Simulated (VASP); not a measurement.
# Ta3Sb (Pm-3n) in VASP: further runs

The runs below take Ta3Sb through single point, with PBEsol+D3(BJ), BLYP+D3(BJ), r2SCAN+D4.

Everything below comes from runs of VASP 6.6.1. Logs are shortened: lines on timing, memory, paths and dates and some standing lists are left out, and cuts for length are marked.

### 1 The cell of the first run

The structure is cubic, space group Pm-3n (No. 223). Conventional cell: a = 5.182 Å, b = 5.182 Å, c = 5.182 Å, α = 90.00°, β = 90.00°, γ = 90.00°. Within 3.4 Å of Ta (site symmetry -4m2) lie 10 Ta at 2.59 to 3.17 Å and 4 Sb at 2.90 Å. Sb (site symmetry m-3) has 12 Ta at 2.90 Å within 3.8 Å.

### 2 Single point, PBEsol+D3(BJ)

Contents of INCAR:

```
  PREC = Accurate
  ENCUT = 520
  EDIFF = 1E-7
  ISMEAR = -1
  SIGMA = 0.1
  LREAL = False
  LASPH = True
  NELM = 60
  ALGO = Normal
  ISIF = 2
  LWAVE = False
  LCHARG = False
  GGA = PS
  IVDW = 12
  NBANDS = 48
```

Contents of KPOINTS:

```
Automatic mesh
0
Gamma
  6 6 6
```

Contents of POSCAR:

```
Ta3Sb
1.0
    5.1817888822      0.0000000000      0.0000000000
    0.0000000000      5.1817888822      0.0000000000
    0.0000000000      0.0000000000      5.1817888822
Ta Sb
6 2
Direct
    0.2500000000      0.0000000000      0.5000000000
    0.5000000000      0.7500000000      0.0000000000
    0.7500000000      0.0000000000      0.5000000000
    0.5000000000      0.2500000000      0.0000000000
    0.0000000000      0.5000000000      0.7500000000
    0.0000000000      0.5000000000      0.2500000000
    0.0000000000      0.0000000000      0.0000000000
    0.5000000000      0.5000000000      0.5000000000
```

Potentials or basis: VASP PAW PBE potentials, release 64 (Ta_pv, Sb).

Started as:

```bash
> cat potpaw_PBE.64/Ta_pv/POTCAR potpaw_PBE.64/Sb/POTCAR > POTCAR
> mpirun -np 1 vasp_std > vasp.out
```

OUTCAR:

```text
PREC = Accurate
   ENCUT = 520
   EDIFF = 1E-7
   ISMEAR = -1
   LREAL = False
   LASPH = True
   NELM = 60
   ISIF = 2
   GGA = PS
   IVDW = 12
 IVDW          = 12

 ion  position               nearest neighbor table
   1  0.250  0.000  0.500-   3 2.59   3 2.59   8 2.90   7 2.90   8 2.90   7 2.90   4 3.17   2 3.17
                             4 3.17   5 3.17   5 3.17   6 3.17   6 3.17   2 3.17
   2  0.500  0.750  0.000-   4 2.59   4 2.59   8 2.90   8 2.90   7 2.90   7 2.90   1 3.17   1 3.17
                             3 3.17   5 3.17   6 3.17   5 3.17   6 3.17   3 3.17
   3  0.750  0.000  0.500-   1 2.59   1 2.59   8 2.90   7 2.90   8 2.90   7 2.90   4 3.17   2 3.17
                             4 3.17   5 3.17   5 3.17   6 3.17   6 3.17   2 3.17
   4  0.500  0.250  0.000-   2 2.59   2 2.59   8 2.90   8 2.90   7 2.90   7 2.90   3 3.17   1 3.17
                             3 3.17   5 3.17   6 3.17   5 3.17   6 3.17   1 3.17
   5  0.000  0.500  0.750-   6 2.59   6 2.59   8 2.90   7 2.90   7 2.90   8 2.90   3 3.17   4 3.17
                             1 3.17   3 3.17   1 3.17   2 3.17   4 3.17   2 3.17
   6  0.000  0.500  0.250-   5 2.59   5 2.59   8 2.90   7 2.90   7 2.90   8 2.90   3 3.17   4 3.17
                             1 3.17   3 3.17   1 3.17   2 3.17   4 3.17   2 3.17
   7  0.000  0.000  0.000-   1 2.90   2 2.90   3 2.90   4 2.90   5 2.90   6 2.90   1 2.90   3 2.90
                             5 2.90   6 2.90   2 2.90   4 2.90
   8  0.500  0.500  0.500-   1 2.90   2 2.90   3 2.90   4 2.90   5 2.90   6 2.90   2 2.90   4 2.90
                             1 2.90   3 2.90   5 2.90   6 2.90

  LATTYP: Found a simple cubic cell.
 ALAT       =     5.1817888822

  Lattice vectors:

 A1 = (   5.1817888822,   0.0000000000,   0.0000000000)
 A2 = (   0.0000000000,   5.1817888822,   0.0000000000)
 A3 = (   0.0000000000,   0.0000000000,   5.1817888822)

Analysis of symmetry for initial positions (statically):
=====================================================================
 Subroutine PRICEL returns:
 Original cell was already a primitive cell.

 Routine SETGRP: Setting up the symmetry group for a
 simple cubic supercell.

 Subroutine GETGRP returns: Found 48 space group operations
 (whereof 24 operations were pure point group operations)
 out of a pool of 48 trial point group operations.

The static configuration has the point symmetry T_h .
 The point group associated with its full space group is O_h .

Analysis of symmetry for dynamics (positions and initial velocities):
=====================================================================
 Subroutine PRICEL returns:
 Original cell was already a primitive cell.

[... 122 lines left out ...]
   ISYM   =      2    0-nonsym 1-usesym 2-fastsym
   POTIM  = 0.5000    time-step for ionic-motion
   TEBEG  =    0.0;   TEEND  =   0.0 temperature during run
   PSTRESS=    0.0 pullay stress
   NELECT =      76.0000    total number of electrons
   NUPDOWN=      -1.0000    fix difference up-down
   EMIN   =  10.00;   EMAX   =-10.00  energy-range for DOS
   EFERMI =   0.00;   METHOD = LEGACY
   ISMEAR =    -1;   SIGMA  =   0.10  broadening in eV -4-tet -1-fermi 0-gaus
   EFERMI_NEDOS =   21; number of points for ismear=-14 and -15
   IALGO  =     38    algorithm
   IMIX   =      4    mixing-type and parameters
     AMIX     =   0.40;   BMIX     =  1.00
     AMIX_MAG =   1.60;   BMIX_MAG =  1.00
  volume/ion in A,a.u.               =      17.39       117.37
  Fermi-wavevector in a.u.,A,eV,Ry     =   1.338237  2.528901 24.366372  1.790878
  Thomas-Fermi vector in A             =   2.466723
   LORBIT       =      0    0 simple, 1 ext, 2 COOP (PROOUT), +10 PAW based schemes
   GGA     = PS    functional components
   LHFCALC =     F    Hartree Fock is set to
   AEXX    =    0.0000 exact exchange contribution
   IVDW    =    12    specifies the selected vdW correction
   LEPSILON=     F    determine dielectric tensor
   LRPA    =     F    only Hartree local field effects (RPA)
 non-spin polarized calculation
  energy-cutoff  :      520.00
  volume of cell :      139.14
 maximum number of plane-waves:      3840
 NGX is ok and might be reduce to    40
   NGX = 19   NGY = 19   NGZ = 19

 number of electron      76.0000014 magnetization

 Free energy of the ion-electron system (eV)
  ---------------------------------------------------
  ext. energy  EPLUGINS =         0.00000000
  ---------------------------------------------------
  free energy    TOTEN  =       -85.53911402 eV

  energy without entropy =      -85.44065984  energy(sigma->0) =      -85.48988693

 E-fermi :   8.2106     XC(G=0): -12.7542

 val. band max:        8.2066756008   @ k =   0.5000   0.5000   0.0000
 cond. band min:       8.3103448715   @ k =   0.5000   0.5000   0.3333
 fundamental gap:      0.1036692707
 Fermi energy:         8.2105842165

 k-point     1 :       0.0000    0.0000    0.0000
  band No.  band energies     occupation
      1     -26.6990      2.00000
      2     -26.6990      2.00000
      3     -26.5533      2.00000
      4     -26.0220      2.00000
      5     -26.0220      2.00000
      6     -26.0220      2.00000
[... 1009 lines left out ...]
     47      11.1621      0.00000
     48      11.1621      0.00000

------------------------ aborting loop because EDIFF is reached ----------------------------------------

 Edisp (eV)   -6.12867

 E8    (eV) :    -4.4711

  FORCE on cell =-STRESS in cart. coord.  units (eV):
  Direction    XX          YY          ZZ          XY          YZ          ZX
  --------------------------------------------------------------------------------------
  -------------------------------------------------------------------------------------
  Total       0.46894     0.46894     0.46894     0.00000    -0.00000    -0.00000
  in kB       5.39991     5.39991     5.39991     0.00000    -0.00000    -0.00000
  external pressure =        5.40 kB  Pullay stress =        0.00 kB

 VOLUME and BASIS-vectors are now :
 -----------------------------------------------------------------------------
  energy-cutoff  :      520.00
  volume of cell :      139.14
      direct lattice vectors                 reciprocal lattice vectors
     5.181788882  0.000000000  0.000000000     0.192983547  0.000000000  0.000000000
     0.000000000  5.181788882  0.000000000     0.000000000  0.192983547  0.000000000
     0.000000000  0.000000000  5.181788882     0.000000000  0.000000000  0.192983547

 POSITION                                       TOTAL-FORCE (eV/Angst)
 -----------------------------------------------------------------------------------
      1.29545      0.00000      2.59089         0.000000      0.000000     -0.000000
      2.59089      3.88634      0.00000         0.000000      0.000000     -0.000000
      3.88634      0.00000      2.59089        -0.000000     -0.000000      0.000000
      2.59089      1.29545      0.00000        -0.000000     -0.000000      0.000000
      0.00000      2.59089      3.88634         0.000000      0.000000      0.000000
      0.00000      2.59089      1.29545        -0.000000     -0.000000     -0.000000
      0.00000      0.00000      0.00000        -0.000000      0.000000     -0.000000
      2.59089      2.59089      2.59089        -0.000000      0.000000     -0.000000
 -----------------------------------------------------------------------------------
    total drift:                               -0.000000     -0.000000      0.000000

  FREE ENERGIE OF THE ION-ELECTRON SYSTEM (eV)
  ---------------------------------------------------
  free  energy   TOTEN  =       -91.6677792856 eV

  energy  without entropy=      -91.5693251053  energy(sigma->0) =      -91.61855220
```

OSZICAR:

```text
N       E                     dE             d eps       ncg     rms          rms(c)
DAV:   1     0.766041242297E+03    0.76604E+03   -0.39841E+04  1920   0.159E+03
DAV:   2    -0.490063531874E+02   -0.81505E+03   -0.79375E+03  2136   0.468E+02
DAV:   3    -0.873568928702E+02   -0.38351E+02   -0.36912E+02  2400   0.903E+01
DAV:   4    -0.883736850294E+02   -0.10168E+01   -0.10064E+01  2352   0.145E+01
DAV:   5    -0.884040411193E+02   -0.30356E-01   -0.30328E-01  2536   0.234E+00    0.381E+01
DAV:   6    -0.862662858586E+02    0.21378E+01   -0.23433E+00  2256   0.861E+00    0.192E+01
DAV:   7    -0.855520831383E+02    0.71420E+00   -0.19178E+00  2208   0.739E+00    0.119E+00
DAV:   8    -0.855396367408E+02    0.12446E-01   -0.86582E-02  2328   0.142E+00    0.467E-01
DAV:   9    -0.855391370341E+02    0.49971E-03   -0.38251E-03  2304   0.262E-01    0.211E-01
DAV:  10    -0.855391190905E+02    0.17944E-04   -0.34150E-04  2344   0.102E-01    0.523E-02
DAV:  11    -0.855391169742E+02    0.21163E-05   -0.29248E-05  2328   0.285E-02    0.122E-02
DAV:  12    -0.855391138198E+02    0.31544E-05   -0.30906E-06  2544   0.960E-03    0.295E-03
DAV:  13    -0.855391140862E+02   -0.26641E-06   -0.20052E-07  1832   0.219E-03    0.188E-03
DAV:  14    -0.855391140232E+02    0.62966E-07   -0.20057E-08  1440   0.815E-04
   1 F= -.91667779E+02 E0= -.91618552E+02  d E =-.984542E-01
```

Run time: 4.3 min. Hardware: 1 thread of Intel Xeon 8259CL, shared host; peak memory 0.3 GiB.

What came out:

| Property | Result |
| --- | --- |
| Free energy | -91.6678 eV |
| Pressure | 0.5 GPa |
| Band gap on the k mesh | zero (band 38 reaches 8.54 eV, above the bottom of band 39 at 8.01 eV) |
| Dispersion energy per atom | -0.766 eV |

Levels at points of the mesh, in eV from the Fermi level:
```tsv
k point	band 36	band 37	band 38	band 39	band 40	band 41
(0.00, 0.00, 0.00)	-1.11	-0.30	-0.30	0.36	2.82	2.82
(0.50, 0.00, 0.00)	-1.37	-1.05	-1.05	1.55	1.55	2.42
(0.50, 0.50, 0.00)	0.00	0.00	0.33	0.45	0.45	0.52
(0.50, 0.50, 0.50)	-0.32	-0.20	-0.20	-0.20	-0.20	-0.20
```

Caveat: the PAW data sets were made with another functional, which shifts forces and pressure a little; spin-orbit coupling is left out, which moves the levels of the heavy elements; pairwise dispersion overbinds metals, which lowers pressure and volume.

### 3 Single point, BLYP+D3(BJ)

This run uses another cell than the first one, of 17.83 Å³/atom, 1.025 times its volume.

Contents of INCAR:

```
AGGAC = 1.0 ; AGGAX = 1.0
ALDAC = 0.0 ; ALDAX = 1.0
ALGO = Normal ; EDIFF = 1E-6
ENCUT = 520 ; GGA = B5
ISIF = 2 ; ISMEAR = -1
IVDW = 12 ; LASPH = True
LCHARG = False ; LREAL = False
LWAVE = False ; NBANDS = 48
NELM = 60 ; PREC = Accurate
SIGMA = 0.1 ; VDW_A1 = 0.4298
VDW_A2 = 4.2359 ; VDW_S6 = 1.0
VDW_S8 = 2.6996
```

Contents of KPOINTS:

```
k-points
0
Gamma
  6 6 6
```

POSCAR, as its differences from that of step 2:

```diff
@@ -2,5 +2,5 @@
 1.0
-    5.1817888822      0.0000000000      0.0000000000
-    0.0000000000      5.1817888822      0.0000000000
-    0.0000000000      0.0000000000      5.1817888822
+    5.2245772192      0.0000000000      0.0000000000
+    0.0000000000      5.2245772192      0.0000000000
+    0.0000000000      0.0000000000      5.2245772192
 Ta Sb
```

Potentials or basis: VASP PAW PBE potentials, release 64 (Ta_pv, Sb).

Started as:

```bash
> cat potpaw_PBE.64/Ta_pv/POTCAR potpaw_PBE.64/Sb/POTCAR > POTCAR
> mpirun -np 1 vasp_std > vasp.out
```

Wall time 5.2 min (1 thread of Intel Xeon 8259CL, shared host); peak memory 0.31 GiB.

Results (log left out):

| Item | Value |
| --- | --- |
| Free energy | -81.1725 eV |
| Pressure | 1.3 GPa |
| Band gap on the k mesh | zero (band 38 reaches 9.01 eV, above the bottom of band 39 at 8.48 eV) |
| Dispersion energy per atom | -1.711 eV |

Levels at points of the mesh, in eV from the Fermi level:
| k point | band 34 | band 35 | band 36 | band 37 | band 38 | band 39 | band 40 | band 41 | band 42 | band 43 |
| --- | --- | --- | --- | --- | --- | --- | --- | --- | --- | --- |
| (0.00, 0.00, 0.00) | -1.04 | -1.04 | -1.04 | -0.32 | -0.32 | 0.20 | 2.67 | 2.67 | 2.67 | 2.90 |
| (0.50, 0.00, 0.00) | -1.62 | -1.31 | -1.31 | -1.02 | -1.02 | 1.46 | 1.46 | 2.31 | 2.31 | 2.59 |
| (0.50, 0.50, 0.00) | -0.31 | -0.31 | -0.01 | -0.01 | 0.32 | 0.43 | 0.43 | 0.51 | 0.55 | 1.28 |
| (0.50, 0.50, 0.50) | -0.28 | -0.28 | -0.28 | -0.21 | -0.21 | -0.21 | -0.21 | -0.21 | -0.21 | 2.76 |

Caveat: the PAW data sets were made with another functional, which shifts forces and pressure a little; spin-orbit coupling is left out, which moves the levels of the heavy elements; pairwise dispersion overbinds metals, which lowers pressure and volume.

### 4 Single point, r2SCAN+D4

This run uses another cell than the first one, of 18.20 Å³/atom, 1.046 times its volume.

POSCAR, as its differences from that of step 3:

```diff
@@ -2,5 +2,5 @@
 1.0
-    5.2245772192      0.0000000000      0.0000000000
-    0.0000000000      5.2245772192      0.0000000000
-    0.0000000000      0.0000000000      5.2245772192
+    5.2606340019      0.0000000000      0.0000000000
+    0.0000000000      5.2606340019      0.0000000000
+    0.0000000000      0.0000000000      5.2606340019
 Ta Sb
```

Contents of INCAR.step1:

```
PREC = Accurate ; ENCUT = 520
ISMEAR = -1 ; SIGMA = 0.1
LREAL = F ; LASPH = T
NELM = 60 ; NBANDS = 48
GGA = PE ; ALGO = Normal
EDIFF = 1E-4 ; LWAVE = T
LCHARG = F
```

Contents of INCAR.step2:

```
PREC = Accurate ; ENCUT = 520
EDIFF = 1E-6 ; ISMEAR = -1
SIGMA = 0.1 ; LREAL = F
LASPH = T ; NELM = 60
ALGO = Normal ; ISIF = 2
LWAVE = F ; LCHARG = T
METAGGA = R2SCAN ; LMIXTAU = T
IVDW = 13 ; VDW_S6 = 1.0
VDW_S8 = 0.6018749 ; VDW_A1 = 0.51559235
VDW_A2 = 5.77342911 ; LELF = T
LVHAR = T ; NBANDS = 48
ISTART = 1
```

Contents of KPOINTS:

```
Automatic mesh
0
Gamma
  6 6 6
```

Started as:

```bash
> cat potpaw_PBE.64/Ta_pv/POTCAR potpaw_PBE.64/Sb/POTCAR > POTCAR
> cp INCAR.step1 INCAR
> mpirun -np 1 vasp_std > vasp.out
> cp INCAR.step2 INCAR
> mpirun -np 1 vasp_std > vasp.out
```

It took 10 min on 1 thread of Intel Xeon 8259CL, shared host; peak memory 0.32 GiB.

The run converged. Its results:

```yaml
Free_energy: -345.2127 eV
Pressure: 0.7 GPa
Band_gap_on_the_k_mesh: zero (band 38 reaches 8.21 eV, above the bottom of band 39 at 7.60 eV)
Dispersion_energy_per_atom: -0.131 eV
```

Levels at points of the mesh, in eV from the Fermi level:
| k point | band 35 | band 36 | band 37 | band 38 | band 39 | band 40 | band 41 | band 42 |
| --- | --- | --- | --- | --- | --- | --- | --- | --- |
| (0.00, 0.00, 0.00) | -1.19 | -1.19 | -0.34 | -0.34 | 0.32 | 2.94 | 2.94 | 2.97 |
| (0.50, 0.00, 0.00) | -1.41 | -1.41 | -1.16 | -1.16 | 1.54 | 1.54 | 2.53 | 2.53 |
| (0.50, 0.50, 0.00) | -0.35 | 0.06 | 0.06 | 0.37 | 0.37 | 0.44 | 0.52 | 0.69 |
| (0.50, 0.50, 0.50) | -0.31 | -0.31 | -0.31 | -0.31 | -0.23 | -0.23 | -0.23 | -0.23 |

Caveat: the PAW data sets were made with another functional, which shifts forces and pressure a little; spin-orbit coupling is left out, which moves the levels of the heavy elements; pairwise dispersion overbinds metals, which lowers pressure and volume.

### 5 The runs side by side

```tsv
level	cell	gap on the mesh (eV)	pressure (GPa)
PBEsol+D3(BJ)	a = 5.182 Å, 8 atoms	none	0.5
BLYP+D3(BJ)	a = 5.225 Å, 8 atoms	none	1.3
r2SCAN+D4	a = 5.261 Å, 8 atoms	none	0.7
```

Alike in all rows: task single point; potentials or basis VASP PAW PBE potentials, release 64 (Ta_pv, Sb); no spin polarisation; k mesh 6 × 6 × 6; cutoff (eV) 520; smearing fermi-dirac 0.1 eV.

Caveats: the PAW data sets were made with another functional, which shifts forces and pressure a little; spin-orbit coupling is left out, which moves the levels of the heavy elements; pairwise dispersion overbinds metals, which lowers pressure and volume.

Absolute energies hang on the potentials; compare differences alone.
